Two independent powder measurements of layered SnSe$_2$ agree to 0.2 % in $a$ and 0.1 % in $c$, while ten calculations spread $c$ over about 1.1 Å. Only PBEsol comes within 0.5 % of the values of both papers, uncorrected for temperature, on both axes, and it does so without a dispersion term; a rough correction to a static crystal would leave its $c$ about 0.6 to 1.0 % too long.

Both papers measured the one-layer hexagonal cell, space group $P\bar{3}m1$, on their own material.

| quantity | paper | description | value | conditions | method and sample |
| --- | --- | --- | --- | --- | --- |
| lattice constant a (hexagonal axes) (Å) | [1] | a | 3.804 (printed as 0.3804 nm) | – | powder X-ray diffraction; powder from Bridgman-Stockbarger grown crystal |
|  | [2] | a, undoped sample A | 3.81043 ± 0.00035 | – | powder X-ray diffraction; undoped polycrystalline, melt reaction and annealing |
| lattice constant c (hexagonal axes) (Å) | [1] | c | 6.128 (printed as 0.6128 nm) | – | powder X-ray diffraction; powder from Bridgman-Stockbarger grown crystal |
|  | [2] | c, undoped sample A | 6.13279 ± 0.00037 | – | powder X-ray diffraction; undoped polycrystalline, melt reaction and annealing |

The gap between the papers is small but real on the scale of the printed digits. The edges of [1] are shorter by 0.006 Å in $a$ and 0.005 Å in $c$, many times the bracketed errors of [2]. Those brackets do not cover everything that can move a cell from batch to batch. In the chlorine-doped samples of [2], not tabled because of the doping, $a$ runs from 3.80848 to 3.81126 Å and $c$ from 6.13173 to 6.13408 Å, with no steady trend in nominal chlorine content. That is nearly half of each gap between the papers.

A difference in temperature would be expected to change $c$ more than $a$, since layered crystals expand most across the layers; here $a$ differs more. Composition is a possible cause. In [1], crystal ground in air showed a tin oxide skin and selenium-poor SnSe$_{1.7}$ beside SnSe$_2$ in photoemission, and the paper's slab calculations make selenium vacancies cheap. Photoemission sees mainly the surface, however, and the powder of [2] was also ground, with a composition known only as nominal. The samples of [2] were also densified hot under pressure, which could have left some strain if the diffraction followed that step. There is also an ambiguity in [1]: the text speaks of diffraction on powders, while the figure caption describes a single-crystal pattern from the (001) plane. Such a pattern fixes $c$ but not $a$. As we read it, the cell comes from the powder. None of this is shown to explain the difference, which stands.

The median of four entries in the Crystallography Open Database, whose volumes spread over 0.4 %, is 3.811 and 6.136 Å. It lies nearer to [2], but the volumes of the two papers also differ by about 0.4 %, so it gives no ground for dropping [1]. The fair target is the whole range, lowered for a static crystal. If both cells were measured near room temperature, zero-point motion and thermal expansion lengthen $a$ by very roughly 0.1 to 0.5 % and $c$ by 0.3 to 0.6 %. Subtracting this lowers the target by up to about 0.02 Å in $a$ and by about 0.02 to 0.04 Å in $c$, too uncertain to rank levels that lie close together.

The levels were chosen to separate two tasks. LDA, PBE, PBEsol, r2SCAN and the hybrid HSE06 describe the bonds within a layer but contain no long-range dispersion. D3(BJ) adds it as an atom-pair term, while rVV10, optB86b-vdW and rev-vdW-DF2 carry it in a nonlocal correlation energy. The single runs took from 42 s to 4.7 h of CPU time on shared and unlike processors. The table compares the relaxed cells with the uncorrected measured range.

| quantity | measured range | level | computed | place |
| --- | --- | --- | --- | --- |
| lattice constant a (hexagonal axes) (Å) | 3.804 to 3.81043 | PBE, coarse k mesh, 300 eV | 3.877 | +0.067 (+1.8 %) |
|  |  | LDA | 3.805 | inside |
|  |  | PBE | 3.874 | +0.063 (+1.7 %) |
|  |  | PBEsol | 3.820 | +0.010 (+0.3 %) |
|  |  | PBE+D3(BJ) | 3.841 | +0.030 (+0.8 %) |
|  |  | optB86b-vdW | 3.859 | +0.049 (+1.3 %) |
|  |  | rev-vdW-DF2 | 3.866 | +0.056 (+1.5 %) |
|  |  | r2SCAN | 3.843 | +0.032 (+0.8 %) |
|  |  | r2SCAN+rVV10 | 3.830 | +0.020 (+0.5 %) |
|  |  | HSE06, 6×6×3 mesh | 3.826 | +0.015 (+0.4 %) |
| lattice constant c (hexagonal axes) (Å) | 6.128 to 6.13279 | PBE, coarse k mesh, 300 eV | 6.998 | +0.866 (+14.1 %) |
|  |  | LDA | 5.891 | −0.237 (−3.9 %) |
|  |  | PBE | 6.933 | +0.800 (+13.0 %) |
|  |  | PBEsol | 6.150 | +0.017 (+0.3 %) |
|  |  | PBE+D3(BJ) | 6.007 | −0.121 (−2.0 %) |
|  |  | optB86b-vdW | 6.102 | −0.026 (−0.4 %) |
|  |  | rev-vdW-DF2 | 6.091 | −0.037 (−0.6 %) |
|  |  | r2SCAN | 6.537 | +0.404 (+6.6 %) |
|  |  | r2SCAN+rVV10 | 6.239 | +0.106 (+1.7 %) |
|  |  | HSE06, 6×6×3 mesh | 6.846 | +0.713 (+11.6 %) |

Range: measured and cited values, without nominal or rough ones where firmer ones exist. Place: inside the range, or computed less its nearer end; for a wide or divided range, computed less its lower / upper end.

Settings of the self-consistent runs (cutoff, k mesh or basis, occupations): PBE, coarse k mesh, 300 eV: 300 eV, 5×5×3, gaussian 0.03 eV; LDA / PBE / PBE+D3(BJ) / PBEsol / r2SCAN / r2SCAN+rVV10 / rev-vdW-DF2 / optB86b-vdW: 600 eV, 9×9×5, gaussian 0.03 eV; HSE06, 6×6×3 mesh: 520 eV, 6×6×3, gaussian 0.03 eV.

Along $c$, PBE, HSE06 and r2SCAN are too long by 13.0, 11.6 and 6.6 %. The relaxed structures show where this error sits. Over all ten levels the thickness of a single layer varies by only about 0.08 Å, but the empty gap between layers varies from 2.735 to 3.820 Å. The hybrid's exact exchange does not supply the missing attraction. In [2], PBE was used for the band structure with the cell held at the measured edges, which avoids this failure without testing it; [1] likewise fixed the lattice parameters of its bulk slab model.

Adding dispersion brings $c$ down, though not always to the right place. PBE+D3(BJ) overshoots to 2.0 % too short, and r2SCAN+rVV10 remains 1.7 % too long. The static correction would shrink the first miss and enlarge the second, removing neither. For optB86b-vdW, rev-vdW-DF2 and PBEsol the misses are −0.026, −0.037 and +0.017 Å, about the size of the correction itself. The correction would shrink or cancel the first two misses and enlarge that of PBEsol to roughly 0.04 to 0.05 Å. If that rough estimate holds, $c$ favours the two nonlocal functionals over PBEsol, though it cannot order those two.

The $a$ axis points the other way. There optB86b-vdW and rev-vdW-DF2 are 1.3 and 1.5 % too long, against 0.3 % for PBEsol, and lowering the target makes all three misses larger. The good $c$ of PBEsol should still be read with care: theory gives a semilocal functional no long-range attraction, so the agreement probably rests on compensating errors in the gap. LDA shows the same danger more plainly. Its $a$ falls inside the measured range, yet its $c$ is 3.9 % too short. PBE+D3(BJ) hides a cancellation in its volume, only 0.6 % below the database median, because a long $a$ offsets a short $c$.

The run below, made with VASP 6.6.1, is PBE at reduced settings: `ENCUT = 300` and a 5×5×3 mesh, against 600 eV and 9×9×5 for the main PBE run. It also uses the Sn dataset in place of Sn_d. `ISIF = 3` lets cell and atoms relax together, and the final edges are read from the last block of lattice vectors.

Input file:

```
=== INCAR ===
SYSTEM = SnSe2
ALGO = Normal
EDIFF = 1E-7
EDIFFG = -0.005
ENCUT = 300
GGA = PE
IBRION = 2
ISIF = 3
ISMEAR = 0
LASPH = .True.
LCHARG = .False.
LREAL = .False.
LWAVE = .False.
NELM = 80
NSW = 90
PREC = Accurate
SIGMA = 0.03
=== KPOINTS ===
k-points
0
Gamma
  5 5 3
  0 0 0
=== POSCAR ===
SnSe2
1.0
    3.8810485847      0.0000000000      0.0000000000
   -1.9405242923      3.3610866676      0.0000000000
   -0.0000000000      0.0000000000      6.7893381496
  Sn              Se
     1     2
Direct
     0.0000000000000000    0.0000000000000000    0.0000000000000000
     0.3333333332999970    0.6666666667000030    0.2339148622056281
     0.6666666667000030    0.3333333332999970    0.7660851377943718
=== PAW datasets ===
Sn Se (PBE set)
[the cell comes from an earlier relaxation]
```

Run as:

```
mpirun -np 1 vasp_std > vasp.out
```

Output ([...] marks what is left out):

```
--- OSZICAR ---
   1 F= -.11867803E+02 E0= -.11867803E+02  d E =-.118678E+02
   2 F= -.11867847E+02 E0= -.11867847E+02  d E =-.442470E-04
   3 F= -.11867893E+02 E0= -.11867893E+02  d E =-.903027E-04
[...]
  16 F= -.11868784E+02 E0= -.11868784E+02  d E =-.149588E-03
  17 F= -.11868809E+02 E0= -.11868809E+02  d E =-.247570E-04
  18 F= -.11868836E+02 E0= -.11868836E+02  d E =-.516872E-04
--- OUTCAR ---
 Subroutine INISYM returns: Found 12 space group operations
 Found     12 irreducible k-points:
   k-points           NKPTS =     12   k-points in BZ     NKDIM =     12   number of bands    NBANDS=     12
[...]
  in kB        0.2546790      0.2546790      0.1558407      0.0000000      0.0000000     -0.0000000
  external PRESSURE =       0.2217329 kB  Pullay stress =       0.0000000 kB
[...]
 VOLUME and BASIS-vectors are now :
  energy-cutoff  :      300.00
  volume of cell :       91.11
      direct lattice vectors                 reciprocal lattice vectors
     3.877161624 -0.000000000  0.000000000     0.257920638  0.148910550 -0.000000000
    -1.938580812  3.357720461 -0.000000000     0.000000000  0.297821100  0.000000000
     0.000000000 -0.000000000  6.998392498    -0.000000000  0.000000000  0.142889957
[...]
 POSITION                                       TOTAL-FORCE (eV/Angst)
      0.00000     -0.00000      0.00000        -0.000000      0.000000      0.000000
     -0.00000      2.23848      1.58909         0.000000     -0.000000      0.001958
      1.93858      1.11924      5.40930        -0.000000      0.000000     -0.001958
[...]
  FREE ENERGIE OF THE ION-ELECTRON SYSTEM (eV)
  free  energy   TOTEN  =       -11.8688355691 eV
  energy  without entropy=      -11.8688355691  energy(sigma->0) =      -11.86883557
[...]
 reached required accuracy - stopping structural energy minimisation
[...]
```

The run used 88 s of wall time (88 s of CPU time) on 1 MPI rank of Intel Xeon Platinum 8259CL at 2.50GHz (Skylake/Cascade Lake), shared host; peak memory 0.16 GiB.

The run reports that it reached the required accuracy, but its start cell deserves a look. An earlier relaxation had left $c$ at 6.789 Å; this one lengthened it to 6.998 Å while the energy fell by only about 1 meV. A small outward pressure of 0.022 GPa is still left at the end, so the cell would grow a little further. Without dispersion the layers are held so weakly that $c$ is poorly fixed, and the 0.065 Å between this run and the main PBE value is no clean measure of mesh or cutoff. This run therefore does not fix $c$ to anything like the 0.005 Å that separates the papers. The large misses are safe from this doubt, including that of HSE06, which was run at 520 eV on a 6×6×3 mesh.

The setting that mattered most was the functional together with its dispersion term. At 600 eV and 9×9×5, adding D3(BJ) to PBE shortens $c$ by 0.926 Å, and replacing PBE by PBEsol shortens it by 0.783 Å. In the input above, that choice is the single line `GGA = PE`, with no dispersion setting beside it.

Sources:

[1] "Tin Diselenide (SnSe2) Van der Waals Semiconductor: Surface Chemical Reactivity, Ambient Stability, Chemical and Optical Sensors" (2022, doi:10.3390/ma15031154)  
[2] "Metallic conduction induced by direct anion site doping in layered SnSe2" (2016, doi:10.1038/srep19733)
